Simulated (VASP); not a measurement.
# AlNi under strain, part 5 of 5

How does the pressure of AlNi answer to a change of volume? The bands are shown for each cell. All runs use PBEsol. Left out of this account: 1 further run (self-consistent run: a reference on another mesh). The start is a cell from a database of measured crystal structures.

VASP 6.6.1; PBEsol, spin-polarised from a ferromagnetic start (one magnetic atom a cell); plane waves and PAW (Al, Ni).

So far, pressure (GPa): step 2 (bands, cell as listed) -3.55; step 4 (cell volume +8.0 %) -13.8; step 5 (bands, sheared, principal strains -1.4, -0.4, +1.8 %) -3.41; step 6 (cell volume -4.0 %) 3.52; step 7 (cell volume -8.0 %) 12.3.

The database entry behind the starting cell differs from later determinations by our own check (about 0.2 % short), so it need not match the best structure at ambient conditions.

## Step 8: Bands, atoms displaced by up to 0.11 Å

The atoms are moved off their sites at random, as a crude picture of disorder.

The input, INCAR:

```
SYSTEM = AlNi
PREC = Accurate
ENCUT = 400
EDIFF = 1E-06
NELM = 100
ISMEAR = -1
SIGMA = 0.05
LREAL = .FALSE.
ALGO = Normal
GGA = PS
NBANDS = 20
ISPIN = 2
MAGMOM = 0 1
LASPH = .TRUE.
LMAXMIX = 4
LORBIT = 11
LWAVE = .FALSE.
LCHARG = .FALSE.
KPAR = 2
```

The input, POSCAR:

```
AlNi
1.0
    2.8810000000      0.0000000000      0.0000000000
    0.0000000000      2.8810000000      0.0000000000
    0.0000000000      0.0000000000      2.8810000000
Al Ni
1 1
Direct
   -0.0063480000     -0.0311170000      0.0233440000
    0.5070480000      0.5150480000      0.4848380000
```

The input, KPOINTS:

```
Automatic mesh
0
Gamma
13 13 13
0 0 0
```

The input, KPOINTS_OPT:

```
Line mode
16
Line-mode
Reciprocal
  0.00000000   0.00000000   0.00000000 GAMMA
  0.00000000   0.50000000   0.00000000 X

  0.00000000   0.50000000   0.00000000 X
  0.50000000   0.50000000   0.00000000 M

  0.50000000   0.50000000   0.00000000 M
  0.00000000   0.00000000   0.00000000 GAMMA

  0.00000000   0.00000000   0.00000000 GAMMA
  0.50000000   0.50000000   0.50000000 R

  0.50000000   0.50000000   0.50000000 R
  0.00000000   0.50000000   0.00000000 X

  0.50000000   0.50000000   0.00000000 M
  0.50000000   0.50000000   0.50000000 R
```

The projector-augmented-wave data sets are Al and Ni (PBE family, release 64).

Launch:

```
$ mpirun -np 2 vasp_std
```

The log of the run:

```text
[... set-up lines as in an earlier step ...]
 entering main loop
       N       E                     dE             d eps       ncg     rms          rms(c)
DAV:   1     0.415944187884E+02    0.41594E+02   -0.41997E+03 91836   0.577E+02
DAV:   2    -0.104605510023E+02   -0.52055E+02   -0.45350E+02 94308   0.136E+02
DAV:   3    -0.130225363066E+02   -0.25620E+01   -0.25074E+01103260   0.314E+01
DAV:   4    -0.130517792915E+02   -0.29243E-01   -0.29222E-01101792   0.304E+00
DAV:   5    -0.130523803398E+02   -0.60105E-03   -0.60101E-03103804   0.466E-01    0.131E+01
DAV:   6    -0.153645143296E+02   -0.23121E+01   -0.44422E+01103640   0.717E+01    0.172E+01
DAV:   7    -0.115316671975E+02    0.38328E+01   -0.13036E+01100892   0.416E+01    0.173E+00
DAV:   8    -0.115108284757E+02    0.20839E-01   -0.29864E-01120904   0.484E+00    0.107E+00
DAV:   9    -0.114958436217E+02    0.14985E-01   -0.34544E-02111880   0.162E+00    0.551E-01
DAV:  10    -0.114959852615E+02   -0.14164E-03   -0.10978E-03127804   0.263E-01    0.174E-01
DAV:  11    -0.114958435589E+02    0.14170E-03   -0.74015E-04120164   0.202E-01    0.824E-02
DAV:  12    -0.114958825144E+02   -0.38956E-04   -0.10478E-04119960   0.802E-02    0.421E-02
DAV:  13    -0.114958775945E+02    0.49199E-05   -0.11397E-05122308   0.343E-02    0.137E-02
DAV:  14    -0.114958772381E+02    0.35641E-06   -0.10967E-06 63984   0.101E-02
   1 F= -.11495877E+02 E0= -.11493512E+02  d E =-.473089E-02  mag=    -0.0002
 Start KPOINTS_OPT (optional k-point list driver)
k-point batch [1-96\96]
       N       E                     dE             ncg
DAV:   1     0.301393570806E+05   -0.22142E+05     8020
DAV:   2     0.252534918413E+05   -0.48859E+04     8168
DAV:   3     0.250052035550E+05   -0.24829E+03     9516
DAV:   4     0.250023104014E+05   -0.28932E+01     9356
DAV:   5     0.250022496432E+05   -0.60758E-01     9428
DAV:   6     0.250022474903E+05   -0.21529E-02    10292
DAV:   7     0.250022474241E+05   -0.66185E-04     9276
DAV:   8     0.250022474219E+05   -0.22083E-05     7488
DAV:   9     0.250022474215E+05   -0.37659E-06     6128
```

Elapsed: 6.2 min, on 2 MPI ranks of AMD EPYC 7R43, shared host; peak memory 1.8 GiB.

Parts of OUTCAR (step 8):

```text
   NELECT =      13.0000    total number of electrons

 E-fermi :   9.8711

 spin component 1
 k-point     1 :       0.0000    0.0000    0.0000
  band No.  band energies     occupation
    ...
      2       6.6173      1.00000
      3       6.6325      1.00000
      4       8.2972      1.00000
      5       8.3378      1.00000
      6       8.3435      1.00000
      7      15.3745      0.00000
      8      15.3965      0.00000
      9      15.4523      0.00000
     10      18.0829      0.00000
     11      18.0889      0.00000
    ...

 k-point     2 :       0.0769    0.0000    0.0000
  band No.  band energies     occupation
    ...
      2       6.6103      1.00000
      3       6.6574      1.00000
      4       8.2519      1.00000
      5       8.2956      1.00000
      6       8.3423      1.00000
      7      14.2893      0.00000
      8      15.5202      0.00000
      9      15.6295      0.00000
     10      18.0957      0.00000
     11      19.0274      0.00000
    ...

  Total       -0.1371670     -0.2582721     -0.2208502      0.1124402     -0.3116641     -0.0954771
  in kB       -9.1903148    -17.3044712    -14.7971711      7.5335944    -20.8817818     -6.3970570
  external PRESSURE =     -13.7639857 kB  Pullay stress =       0.0000000 kB

 POSITION                                       TOTAL-FORCE (eV/Angst)
 -----------------------------------------------------------------------------------
      2.86271      2.79135      0.06725         0.246731      0.806307     -0.684308
      1.46081      1.48385      1.39682        -0.246731     -0.806307      0.684308
 -----------------------------------------------------------------------------------
    total drift:                                0.000319     -0.000324      0.000317

  FREE ENERGIE OF THE ION-ELECTRON SYSTEM (eV)
  ---------------------------------------------------
  free  energy   TOTEN  =       -11.4958772381 eV

  energy  without entropy=      -11.4911463468  energy(sigma->0) =      -11.49351179

 magnetization (x)
# of ion       s       p       d       tot
------------------------------------------
    1        0.000   0.000   0.000   0.000
    2        0.000  -0.000   0.000   0.000
--------------------------------------------------
tot          0.000   0.000   0.000   0.000

[... 5 parts as in an earlier step ...]

[... 17 further parts left out ...]
```

Numbers from this step:

```yaml
irreducible_k_points: 1099
symmetry_operations: 1
free_energy_toten: -11.50 eV
energy_at_zero_smearing: -11.49 eV
fermi_energy: 9.871 eV
pressure: -1.376 GPa
```

Both spin channels agree. Electronic bands along the path, in eV, zero at the Fermi level; # counts the bands kept:

| point | #3 | #4 | #5 | #6 | #7 | #8 | #9 | #10 |
| --- | --- | --- | --- | --- | --- | --- | --- | --- |
| Γ | -3.24 | -1.57 | -1.53 | -1.53 | 5.50 | 5.53 | 5.58 | 8.21 |
| 0.47 of the way | -3.05 | -1.89 | -1.87 | -1.51 | 1.13 | 6.76 | 6.79 | 8.28 |
| X | -2.78 | -2.25 | -2.23 | -1.47 | -0.63 | 8.39 | 9.95 | 9.99 |
| 0.47 of the way | -2.65 | -2.44 | -2.14 | -1.76 | -0.67 | 5.06 | 5.30 | 11.09 |
| M | -2.89 | -2.78 | -2.05 | -2.02 | -1.01 | 1.47 | 2.49 | 12.39 |
| 0.53 of the way | -3.17 | -2.25 | -1.88 | -1.77 | 1.33 | 2.77 | 7.97 | 9.30 |
| Γ | -3.24 | -1.57 | -1.53 | -1.53 | 5.50 | 5.53 | 5.58 | 8.21 |
| 0.53 of the way | -3.19 | -2.26 | -2.10 | -2.09 | 2.18 | 2.21 | 4.09 | 9.62 |
| R | -4.07 | -0.99 | -0.98 | 1.92 | 1.96 | 2.01 | 3.51 | 4.51 |
| 0.53 of the way | -3.11 | -2.31 | -2.07 | -1.37 | -0.57 | 5.31 | 5.85 | 6.44 |
| X | -2.78 | -2.25 | -2.23 | -1.47 | -0.63 | 8.39 | 9.95 | 9.99 |
| jump to M | -2.89 | -2.78 | -2.05 | -2.02 | -1.01 | 1.47 | 2.49 | 12.39 |
| 0.53 of the way | -3.75 | -2.23 | -1.00 | -0.18 | -0.15 | 1.65 | 2.76 | 7.58 |
| R | -4.07 | -0.99 | -0.98 | 1.92 | 1.96 | 2.01 | 3.51 | 4.51 |

Of the projections kept (Al, Ni), the largest for each band there; the rest of the weight can lie on other orbitals:

| point | #3 | #4 | #5 | #6 | #7 | #8 | #9 | #10 |
| --- | --- | --- | --- | --- | --- | --- | --- | --- |
| Γ | Ni 1.00 | Ni 1.00 | Ni 1.00 | Ni 1.00 | Ni 0.52 | Al 0.50 | Al 0.50 | Ni 0.97 |
| X | Ni 1.00 | Ni 0.98 | Ni 0.98 | Ni 1.00 | Ni 0.98 | Al 0.50 | Ni 0.89 | Ni 0.87 |
| M | Ni 0.62 | Ni 0.71 | Ni 0.99 | Ni 0.99 | Ni 1.00 | Ni 1.00 | Ni 0.72 | Al 0.98 |
| Γ | Ni 1.00 | Ni 1.00 | Ni 1.00 | Ni 1.00 | Ni 0.52 | Al 0.50 | Al 0.50 | Ni 0.97 |
| R | Ni 0.89 | Ni 1.00 | Ni 1.00 | Ni 0.96 | Ni 0.97 | Ni 1.00 | Al 0.89 | Ni 0.68 |
| X | Ni 1.00 | Ni 0.98 | Ni 0.98 | Ni 1.00 | Ni 0.98 | Al 0.50 | Ni 0.89 | Ni 0.87 |

Force by atom:

| atom | x (eV/Å) | y (eV/Å) | z (eV/Å) | size |
| --- | --- | --- | --- | --- |
| Al1 | 0.25 | 0.81 | -0.68 | 1.09 |
| Ni2 | -0.25 | -0.81 | 0.68 | 1.09 |

 The pressure is -1.38 GPa, and the symmetry operations fall from 48 to 1.

## Step 9: Side by side

| cell | mesh | pressure (GPa) | gap (eV) | largest moment (μB) |
| --- | --- | --- | --- | --- |
| cell as listed | 13×13×13 | -3.55 | none | 0.00 |
| volume times 1.04 | 13×13×13 | -9.24 | none | 0.00 |
| volume times 1.08 | 13×13×13 | -13.80 | none | 0.00 |
| sheared, principal strains -1.4, -0.4, +1.8 % | 13×13×13 | -3.41 | none | 0.00 |
| volume times 0.96 | 13×13×13 | 3.52 | none | 0.00 |
| volume times 0.92 | 13×13×13 | 12.32 | none | 0.00 |
| atoms displaced by up to 0.11 Å | 13×13×13 | -1.38 | none | 0.00 |

## Step 10: What came out

```yaml
pressure_cell_as_listed: -3.55 GPa
pressure_volume_times_1p04: -9.24 GPa
pressure_volume_times_1p08: -13.8 GPa
pressure_sheared_principal_strains_minus_1p4_minus_0p4_plus_1p8: -3.41 GPa
pressure_volume_times_0p96: 3.52 GPa
pressure_volume_times_0p92: 12.3 GPa
pressure_atoms_displaced_by_up_to_0p11_a: -1.38 GPa
bulk_modulus_at_the_listed_volume_shape_and_positions_held: 160 GPa
```

What this shows: The slope of pressure against ln V at the listed volume gives a bulk modulus of 160 GPa at fixed shape and positions. Only the typed magnetic starts were tried, so the magnetic ground state may differ and with it the other results.

[Lines on the potential files, build, host, timing and source positions are cut from VASP's logs without a mark.]

[Logs are printed without paths, hosts, clocks, repeated set-up lines and the standing remarks that a program may print on its own settings, such as how far it seeks lower states.]

[Hosts, paths, dates, database ids (printed as entryN), source tags and the programs' standing remarks are cut or masked in the printed files.]

[A measured line is paired with the nearest computed mode of its activity, which favours agreement.]

[In band tables of VASP the shares of atoms and orbitals are scaled to a sum of 1 inside the atoms' spheres.]
